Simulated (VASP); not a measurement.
An input for VASP 6.6.1 (LiHPd):

File INCAR:

```
ALGO = Fast
CSHIFT = 0.1
EDIFF = 1E-7
ENCUT = 520
GGA = PE
GGA_COMPAT = False
ISIF = 2
ISMEAR = 0
IVDW = 14
LASPH = True
LCHARG = False
LMAXMIX = 4
LOPTICS = True
LORBIT = 11
LREAL = False
LSORBIT = True
LWAVE = False
MAGMOM = 0 0 0 0 0 0 0 0 0
NBANDS = 62
NEDOS = 2000
NELM = 82
PREC = Accurate
SIGMA = 0.1
```

The input KPOINTS:

```
k-points
0
Gamma
  7 7 5
```

Contents of POSCAR:

```
LiHPd
1.0
    2.7794667000      0.0000000000      0.0000000000
    0.0000000000      2.7794667000      0.0000000000
    0.0000000000      0.0000000000      3.9043154300
Pd Li H
1 1 1
Direct
    0.0000000000      0.0000000000      0.0000000000
    0.5000000000      0.5000000000      0.5000000000
    0.5000000000      0.5000000000      0.0000000000
```

Potentials or basis: VASP PAW PBE potentials, release 64 (Pd, Li_sv, H).

The run is started by

```console
$ cat potpaw_PBE.64/Pd/POTCAR potpaw_PBE.64/Li_sv/POTCAR potpaw_PBE.64/H/POTCAR > POTCAR
$ mpirun -np 1 vasp_ncl > vasp.out
```

Question: How does this run end?

Answer: The run stopped without a result. It printed:

OUTCAR:

```text
EDIFF = 1E-7
   ENCUT = 520
   GGA = PE
   ISIF = 2
   ISMEAR = 0
   IVDW = 14
   LASPH = True
[... 25 lines left out ...]
|     E        R     R  R     R  O     O  R     R     ###     ###     ###     |
|     EEEEE    RRRRRR   RRRRRR   O     O  RRRRRR       #       #       #      |
|     E        R   R    R   R    O     O  R   R                               |
|     E        R    R   R    R   O     O  R    R      ###     ###     ###     |
|     EEEEEEE  R     R  R     R  OOOOOOO  R     R     ###     ###     ###     |
|                                                                             |
|     libmdb evaluate_vdw_method error: Screening leads to negative           |
|     polarizability                                                          |
|                                                                             |
|       ---->  I REFUSE TO CONTINUE WITH THIS SICK JOB ... BYE!!! <----       |
|                                                                             |
 -----------------------------------------------------------------------------
```

On the terminal:

```text
POSCAR found type information on POSCAR PdLiH
 POSCAR found :  3 types and       3 ions
[... 62 lines left out ...]

1
```

Timing: the VASP run behind this (3 atoms in its input) lasted 2.6 min of wall time on one MPI rank of Intel Xeon Platinum 8488C (Sapphire Rapids). The host was shared, so the time is rough.
